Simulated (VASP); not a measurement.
# GW on GaSe, part 2 of 4

How does the gap of GaSe change from the starting functional to GW? The cell has space group P6_3/mmc. The start is a cell from a database of measured crystal structures.

VASP 6.6.1, plane waves and PAW; the level of theory is named at each step.

So far. Step 2 (Ground state): The cell has a gap of 1.18 eV on mesh and path and a pressure of +3.0 GPa, which holds the misfit of the given cell and coordinates with this functional, and any error of cutoff, mesh and data sets. Spin-orbit coupling is left out, which can shift or reorder these edges. Forces of up to 1.2 eV/Å remain in these settings.

The database entry behind the starting cell differs from later determinations by our own check (a about 0.4 % short), so it need not match the best structure at ambient conditions.

### 3. Empty bands, functional PBE

Level of this step: PBE; plane waves and PAW (Ga_d_GW, Se_GW) (VASP).

The next step needs empty bands that the ground-state run didn't converge, so the Hamiltonian is diagonalised exactly for NBANDS bands, in a single step. LOPTICS writes the k-derivatives of the orbitals (WAVEDER), which give the long-wavelength limit of the screening.

INCAR

```
SYSTEM = GaSe
PREC = Accurate
ENCUT = 430
ISMEAR = 0
SIGMA = 0.01
LREAL = .FALSE.
GGA = PE
NBANDS = 728
ALGO = Exact
NELM = 1
LWAVE = .TRUE.
LCHARG = .FALSE.
LOPTICS = .TRUE.
NEDOS = 1000
CSHIFT = 0.1
```

POSCAR

```
GaSe
1.0
    3.7420000000      0.0000000000      0.0000000000
   -1.8710000000      3.2406670610      0.0000000000
    0.0000000000      0.0000000000     15.9190000000
Ga Se
4 4
Direct
    0.3333333333      0.6666666667      0.1770000000
    0.6666666667      0.3333333333      0.6770000000
    0.3333333333      0.6666666667      0.3230000000
    0.6666666667      0.3333333333      0.8230000000
    0.3333333333      0.6666666667      0.6000000000
    0.6666666667      0.3333333333      0.1000000000
    0.3333333333      0.6666666667      0.9000000000
    0.6666666667      0.3333333333      0.4000000000
```

KPOINTS

```
Automatic mesh
0
Gamma
6 6 1
0 0 0
```

PAW data sets: Ga_d_GW and Se_GW (PBE family, release 64).

Launch:

```console
$ mpirun -np 8 vasp_std
```

What it wrote:

```text
[banner, memory and clock lines left out]
running    8 mpi-ranks, on    1 nodes
 distrk:  each k-point on    8 cores,    1 groups
 distr:  one band on    1 cores,    8 groups

 POSCAR found type information on POSCAR GaSe
 POSCAR found :  2 types and       8 ions
 [... a notice as in an earlier step ...]

 LDA part: xc-table for (Slater+PW92), standard interpolation
 found WAVECAR, reading the header
  number of bands has changed, file:    48 present:   728
  trying to continue reading WAVECAR, but it might fail
 POSCAR, INCAR and KPOINTS ok, starting setup
 FFT: planning ... GRIDC
 FFT: planning ... GRID_SOFT
 FFT: planning ... GRID
 reading WAVECAR
 random initialization beyond band           48
 the WAVECAR file was read successfully
 initial charge from wavefunction
 entering main loop
       N       E                     dE             d eps       ncg     rms          rms(c)
DIA:   1    -0.299556868628E+02   -0.29956E+02    0.00000E+00     0   0.000E+00
   1 F= -.29955687E+02 E0= -.29955687E+02  d E =-.920906E-63
 writing wavefunctions
 optical routines
 imaginary and real dielectric function
 recalculating local potential from charge density
 direction            1
 direction            2
 direction            3
```

Elapsed: 1.8 min, on 8 MPI ranks of Intel Xeon 6975P-C (Granite Rapids), shared host; peak memory 4.4 GiB; 15 min of CPU time.

From OUTCAR (step 3):

```text
 Found      7 irreducible k-points:

   k-points           NKPTS =      7   k-points in BZ     NKDIM =      7   number of bands    NBANDS=    728

   NELECT =      76.0000    total number of electrons

 E-fermi :   3.4542

 k-point     3 :       0.3333    0.0000    0.0000
  band No.  band energies     occupation
    ...
     34       1.2447      2.00000
     35       1.2823      2.00000
     36       1.4966      2.00000
     37       1.8372      2.00000
     38       1.9713      2.00000
     39       4.7397      0.00000
     40       5.2292      0.00000
     41       5.4576      0.00000
     42       5.7205      0.00000
     43       7.3837      0.00000
    ...

  Total        2.4766393      2.4766393      6.0411702      0.0000000      0.0000000      0.0000000
  in kB       20.5550886     20.5550886     50.1392315      0.0000000      0.0000000      0.0000000
  external PRESSURE =      30.4164696 kB  Pullay stress =       0.0000000 kB

 POSITION                                       TOTAL-FORCE (eV/Angst)
 -----------------------------------------------------------------------------------
     -0.00000      2.16044      2.81766         0.000000      0.000000     -1.245288
      1.87100      1.08022     10.77716        -0.000000      0.000000     -1.245288
     -0.00000      2.16044      5.14184        -0.000000     -0.000000      1.245288
      1.87100      1.08022     13.10134        -0.000000     -0.000000      1.245288
     -0.00000      2.16044      9.55140         0.000000      0.000000      0.242951
      1.87100      1.08022      1.59190         0.000000      0.000000      0.242951
     -0.00000      2.16044     14.32710         0.000000      0.000000     -0.242951
      1.87100      1.08022      6.36760         0.000000      0.000000     -0.242951
 -----------------------------------------------------------------------------------
    total drift:                                0.000000     -0.000000      0.000000

  FREE ENERGIE OF THE ION-ELECTRON SYSTEM (eV)
  ---------------------------------------------------
  free  energy   TOTEN  =       -29.9556868628 eV

  energy  without entropy=      -29.9556868628  energy(sigma->0) =      -29.95568686

 plasma frequency squared (from intraband transitions) (eV^2)
  --------------------------------------------------------------------------------------
       0.000      -0.000       0.000
      -0.000       0.000       0.000
       0.000      -0.000       0.000

[... 14 parts as in an earlier step ...]
```

The gap is read on the k-mesh alone, so it is an upper bound where the band edges lie off the mesh.

A gap read on the k-mesh alone can miss the band edges.

Numbers from this step:

- gap on the k-mesh: 1.184 eV
- least direct gap on the k-mesh: 1.184 eV

WAVECAR now holds 728 bands for 76 electrons. Its independent-particle dielectric tensor has xx, yy, zz = 10.0, 10.0, 11.0 on this mesh, which isn't tested for convergence in mesh or bands and lacks local fields.

### 4. evGW0

This step: evGW0 on PBE; plane waves and PAW (Ga_d_GW, Se_GW) (VASP 6.6.1).

The lowest NBANDSGW levels in G are updated for four passes while W stays fixed, so the result depends less on the starting levels.

INCAR

```
SYSTEM = GaSe
PREC = Accurate
ENCUT = 430
ISMEAR = 0
SIGMA = 0.01
LREAL = .FALSE.
GGA = PE
NBANDS = 728
ALGO = EVGW0
NELMGW = 4
ENCUTGW = 140
NOMEGA = 48
PRECFOCK = Fast
NBANDSGW = 48
LWAVE = .FALSE.
LCHARG = .FALSE.
```

POSCAR is that of step 3.

KPOINTS is that of step 3.

Launch:

```console
$ mpirun -np 8 vasp_std
```

What it wrote:

```text
[banner, memory and clock lines left out]
running    8 mpi-ranks, on    1 nodes
 distrk:  each k-point on    8 cores,    1 groups
 distr:  one band on    1 cores,    8 groups

 POSCAR found type information on POSCAR GaSe
 POSCAR found :  2 types and       8 ions
 [... a notice as in an earlier step ...]

|                                                                             |
|           W    W    AA    RRRRR   N    N  II  N    N   GGGG   !!!           |
|           W    W   A  A   R    R  NN   N  II  NN   N  G    G  !!!           |
|           W    W  A    A  R    R  N N  N  II  N N  N  G       !!!           |
|           W WW W  AAAAAA  RRRRR   N  N N  II  N  N N  G  GGG   !            |
|           WW  WW  A    A  R   R   N   NN  II  N   NN  G    G                |
|           W    W  A    A  R    R  N    N  II  N    N   GGGG   !!!           |
|                                                                             |
|     The default for ENCUTGWSOFT is different in this version of VASP.       |
|     please manually set ENCUTGWSOFT =140 in the INCAR file.                 |
|                                                                             |

 LDA part: xc-table for (Slater+PW92), standard interpolation
 found WAVECAR, reading the header
 POSCAR, INCAR and KPOINTS ok, starting setup
 FFT: planning ... GRIDC
 FFT: planning ... GRID_SOFT
 FFT: planning ... GRID
 reading WAVECAR
 the WAVECAR file was read successfully
 initial charge from wavefunction
 available memory per node:     29.97 GB, setting MAXMEM to     30686

 The Fermi energy was updated, please check that it is located mid-gap
 values below the HOMO (VB) or above the LUMO (CB) will cause erroneous energies
 E-fermi :   3.9295

 calculate exact exchange contribution
 the WAVEDER file was read successfully
energies w=
    0.000    0.000    0.514    0.000    1.025    0.000    1.533    0.000
    2.034    0.000    2.529    0.000    3.015    0.000    3.493    0.000
    3.961    0.000    4.421    0.000    4.873    0.000    5.318    0.000
    5.756    0.000    6.188    0.000    6.618    0.000    7.044    0.000
    7.470    0.000    7.897    0.000    8.327    0.000    8.762    0.000
    9.204    0.000    9.655    0.000   10.119    0.000   10.598    0.000
   11.095    0.000   11.615    0.000   12.162    0.000   12.741    0.000
   13.359    0.000   14.022    0.000   14.740    0.000   15.525    0.000
   16.388    0.000   17.349    0.000   18.429    0.000   19.657    0.000
   21.071    0.000   22.723    0.000   24.684    0.000   27.054    0.000
   29.984    0.000   33.702    0.000   38.576    0.000   45.241    0.000
   54.894    0.000   70.085    0.000   97.394    0.000  160.597    0.000
 responsefunction array rank=     752
 LDA part: xc-table for (Slater+PW92), standard interpolation

 min. memory requirement per mpi rank    870.2 MB, per node   6961.3 MB

 allocating   6 responsefunctions rank=   752
 shmem allocating  48 responsefunctions rank=   752
 response function shared by NCSHMEM nodes    1
 Doing            6  frequencies on each core in blocks of           48
NQ=   1    0.0000    0.0000    0.0000,
|.........|.........|.........|.........|.........|.........|.........|.........
 performed       2377000 updates of chi_q(r,r)
 total number of BLAS operations      10725.30 Gflops
NQ=   2    0.1667    0.0000    0.0000,
|.........|.........|.........|.........|.........|.........|.........|.........
 performed       6361000 updates of chi_q(r,r)
 total number of BLAS operations      28369.72 Gflops
NQ=   3    0.3333    0.0000    0.0000,
|.........|.........|.........|.........|.........|.........|.........|.........
 performed      10345000 updates of chi_q(r,r)
 total number of BLAS operations      44894.16 Gflops
NQ=   4    0.5000    0.0000    0.0000,
|.........|.........|.........|.........|.........|.........|.........|.........
 performed      13420000 updates of chi_q(r,r)
 total number of BLAS operations      57438.96 Gflops
NQ=   5    0.1667    0.1667    0.0000,
|.........|.........|.........|.........|.........|.........|.........|.........
 performed      17404000 updates of chi_q(r,r)
 total number of BLAS operations      74752.92 Gflops
NQ=   6    0.3333    0.1667    0.0000,
|.........|.........|.........|.........|.........|.........|.........|.........
 performed      21807000 updates of chi_q(r,r)
 total number of BLAS operations      93118.00 Gflops
NQ=   7    0.3333    0.3333    0.0000,
|.........|.........|.........|.........|.........|.........|.........|.........
 performed      24533000 updates of chi_q(r,r)
 total number of BLAS operations     104805.38 Gflops
 resolving degeneracies of screened two electron integrals

 calculate QP shifts <psi_nk| G(iteration)W_0 |psi_nk>: iteration 1
 allocating   6 responsefunctions rank=   752
 shmem allocating  48 responsefunctions rank=   752
 response function shared by NCSHMEM nodes    1
 Doing            6  frequencies on each core in blocks of           48
NQ=   1    0.0000    0.0000    0.0000,
|.........|.........|.........|.........|.........|.........|.........|.........
 performed       2377000 updates of chi_q(r,r)
 total number of BLAS operations      10725.30 Gflops
NQ=   2    0.1667    0.0000    0.0000,
|.........|.........|.........|.........|.........|.........|.........|.........
 performed       6361000 updates of chi_q(r,r)
 total number of BLAS operations      28369.72 Gflops
NQ=   3    0.3333    0.0000    0.0000,
|.........|.........|.........|.........|.........|.........|.........|.........
 performed      10345000 updates of chi_q(r,r)
 total number of BLAS operations      44894.16 Gflops
NQ=   4    0.5000    0.0000    0.0000,
|.........|.........|.........|.........|.........|.........|.........|.........
 performed      13420000 updates of chi_q(r,r)
 total number of BLAS operations      57438.96 Gflops
NQ=   5    0.1667    0.1667    0.0000,
|.........|.........|.........|.........|.........|.........|.........|.........
 performed      17404000 updates of chi_q(r,r)
 total number of BLAS operations      74752.92 Gflops
NQ=   6    0.3333    0.1667    0.0000,
|.........|.........|.........|.........|.........|.........|.........|.........
 performed      21807000 updates of chi_q(r,r)
 total number of BLAS operations      93118.00 Gflops
NQ=   7    0.3333    0.3333    0.0000,
|.........|.........|.........|.........|.........|.........|.........|.........
 performed      24533000 updates of chi_q(r,r)
 total number of BLAS operations     104805.38 Gflops
 resolving degeneracies of screened two electron integrals

 calculate QP shifts <psi_nk| G(iteration)W_0 |psi_nk>: iteration 2
 allocating   6 responsefunctions rank=   752
 shmem allocating  48 responsefunctions rank=   752
 response function shared by NCSHMEM nodes    1
 Doing            6  frequencies on each core in blocks of           48
NQ=   1    0.0000    0.0000    0.0000,
|.........|.........|.........|.........|.........|.........|.........|.........
 performed       2377000 updates of chi_q(r,r)
 total number of BLAS operations      10725.30 Gflops
NQ=   2    0.1667    0.0000    0.0000,
|.........|.........|.........|.........|.........|.........|.........|.........
 performed       6361000 updates of chi_q(r,r)
 total number of BLAS operations      28369.72 Gflops
NQ=   3    0.3333    0.0000    0.0000,
|.........|.........|.........|.........|.........|.........|.........|.........
 performed      10345000 updates of chi_q(r,r)
 total number of BLAS operations      44894.16 Gflops
NQ=   4    0.5000    0.0000    0.0000,
|.........|.........|.........|.........|.........|.........|.........|.........
 performed      13420000 updates of chi_q(r,r)
 total number of BLAS operations      57438.96 Gflops
NQ=   5    0.1667    0.1667    0.0000,
|.........|.........|.........|.........|.........|.........|.........|.........
 performed      17404000 updates of chi_q(r,r)
 total number of BLAS operations      74752.92 Gflops
NQ=   6    0.3333    0.1667    0.0000,
|.........|.........|.........|.........|.........|.........|.........|.........
 performed      21807000 updates of chi_q(r,r)
 total number of BLAS operations      93118.00 Gflops
NQ=   7    0.3333    0.3333    0.0000,
|.........|.........|.........|.........|.........|.........|.........|.........
 performed      24533000 updates of chi_q(r,r)
 total number of BLAS operations     104805.38 Gflops
 resolving degeneracies of screened two electron integrals

 calculate QP shifts <psi_nk| G(iteration)W_0 |psi_nk>: iteration 3
 allocating   6 responsefunctions rank=   752
 shmem allocating  48 responsefunctions rank=   752
 response function shared by NCSHMEM nodes    1
 Doing            6  frequencies on each core in blocks of           48
NQ=   1    0.0000    0.0000    0.0000,
|.........|.........|.........|.........|.........|.........|.........|.........
 performed       2377000 updates of chi_q(r,r)
 total number of BLAS operations      10725.30 Gflops
NQ=   2    0.1667    0.0000    0.0000,
|.........|.........|.........|.........|.........|.........|.........|.........
 performed       6361000 updates of chi_q(r,r)
 total number of BLAS operations      28369.72 Gflops
NQ=   3    0.3333    0.0000    0.0000,
|.........|.........|.........|.........|.........|.........|.........|.........
 performed      10345000 updates of chi_q(r,r)
 total number of BLAS operations      44894.16 Gflops
NQ=   4    0.5000    0.0000    0.0000,
|.........|.........|.........|.........|.........|.........|.........|.........
 performed      13420000 updates of chi_q(r,r)
 total number of BLAS operations      57438.96 Gflops
NQ=   5    0.1667    0.1667    0.0000,
|.........|.........|.........|.........|.........|.........|.........|.........
 performed      17404000 updates of chi_q(r,r)
 total number of BLAS operations      74752.92 Gflops
NQ=   6    0.3333    0.1667    0.0000,
|.........|.........|.........|.........|.........|.........|.........|.........
 performed      21807000 updates of chi_q(r,r)
 total number of BLAS operations      93118.00 Gflops
NQ=   7    0.3333    0.3333    0.0000,
|.........|.........|.........|.........|.........|.........|.........|.........
 performed      24533000 updates of chi_q(r,r)
 total number of BLAS operations     104805.38 Gflops
 resolving degeneracies of screened two electron integrals

 calculate QP shifts <psi_nk| G(iteration)W_0 |psi_nk>: iteration 4
 entering main loop
```

Run time: 53 min. Hardware: 8 MPI ranks; peak memory 7.5 GiB.

(Part 2 of 4 ends here.)

[Lines on the potential files, build, host, timing and source positions are cut from VASP's logs without a mark.]

[Logs are printed without paths, hosts, clocks, repeated set-up lines and the standing remarks that a program may print on its own settings, such as how far it seeks lower states.]

[Hosts, paths, dates, database ids (printed as entryN), source tags and the programs' standing remarks are cut or masked in the printed files.]

[Pressures printed for these runs are not shown converged in the cutoff: they can be off by several GPa and have the wrong sign.]

[In band tables of VASP the shares of atoms and orbitals are scaled to a sum of 1 inside the atoms' spheres.]
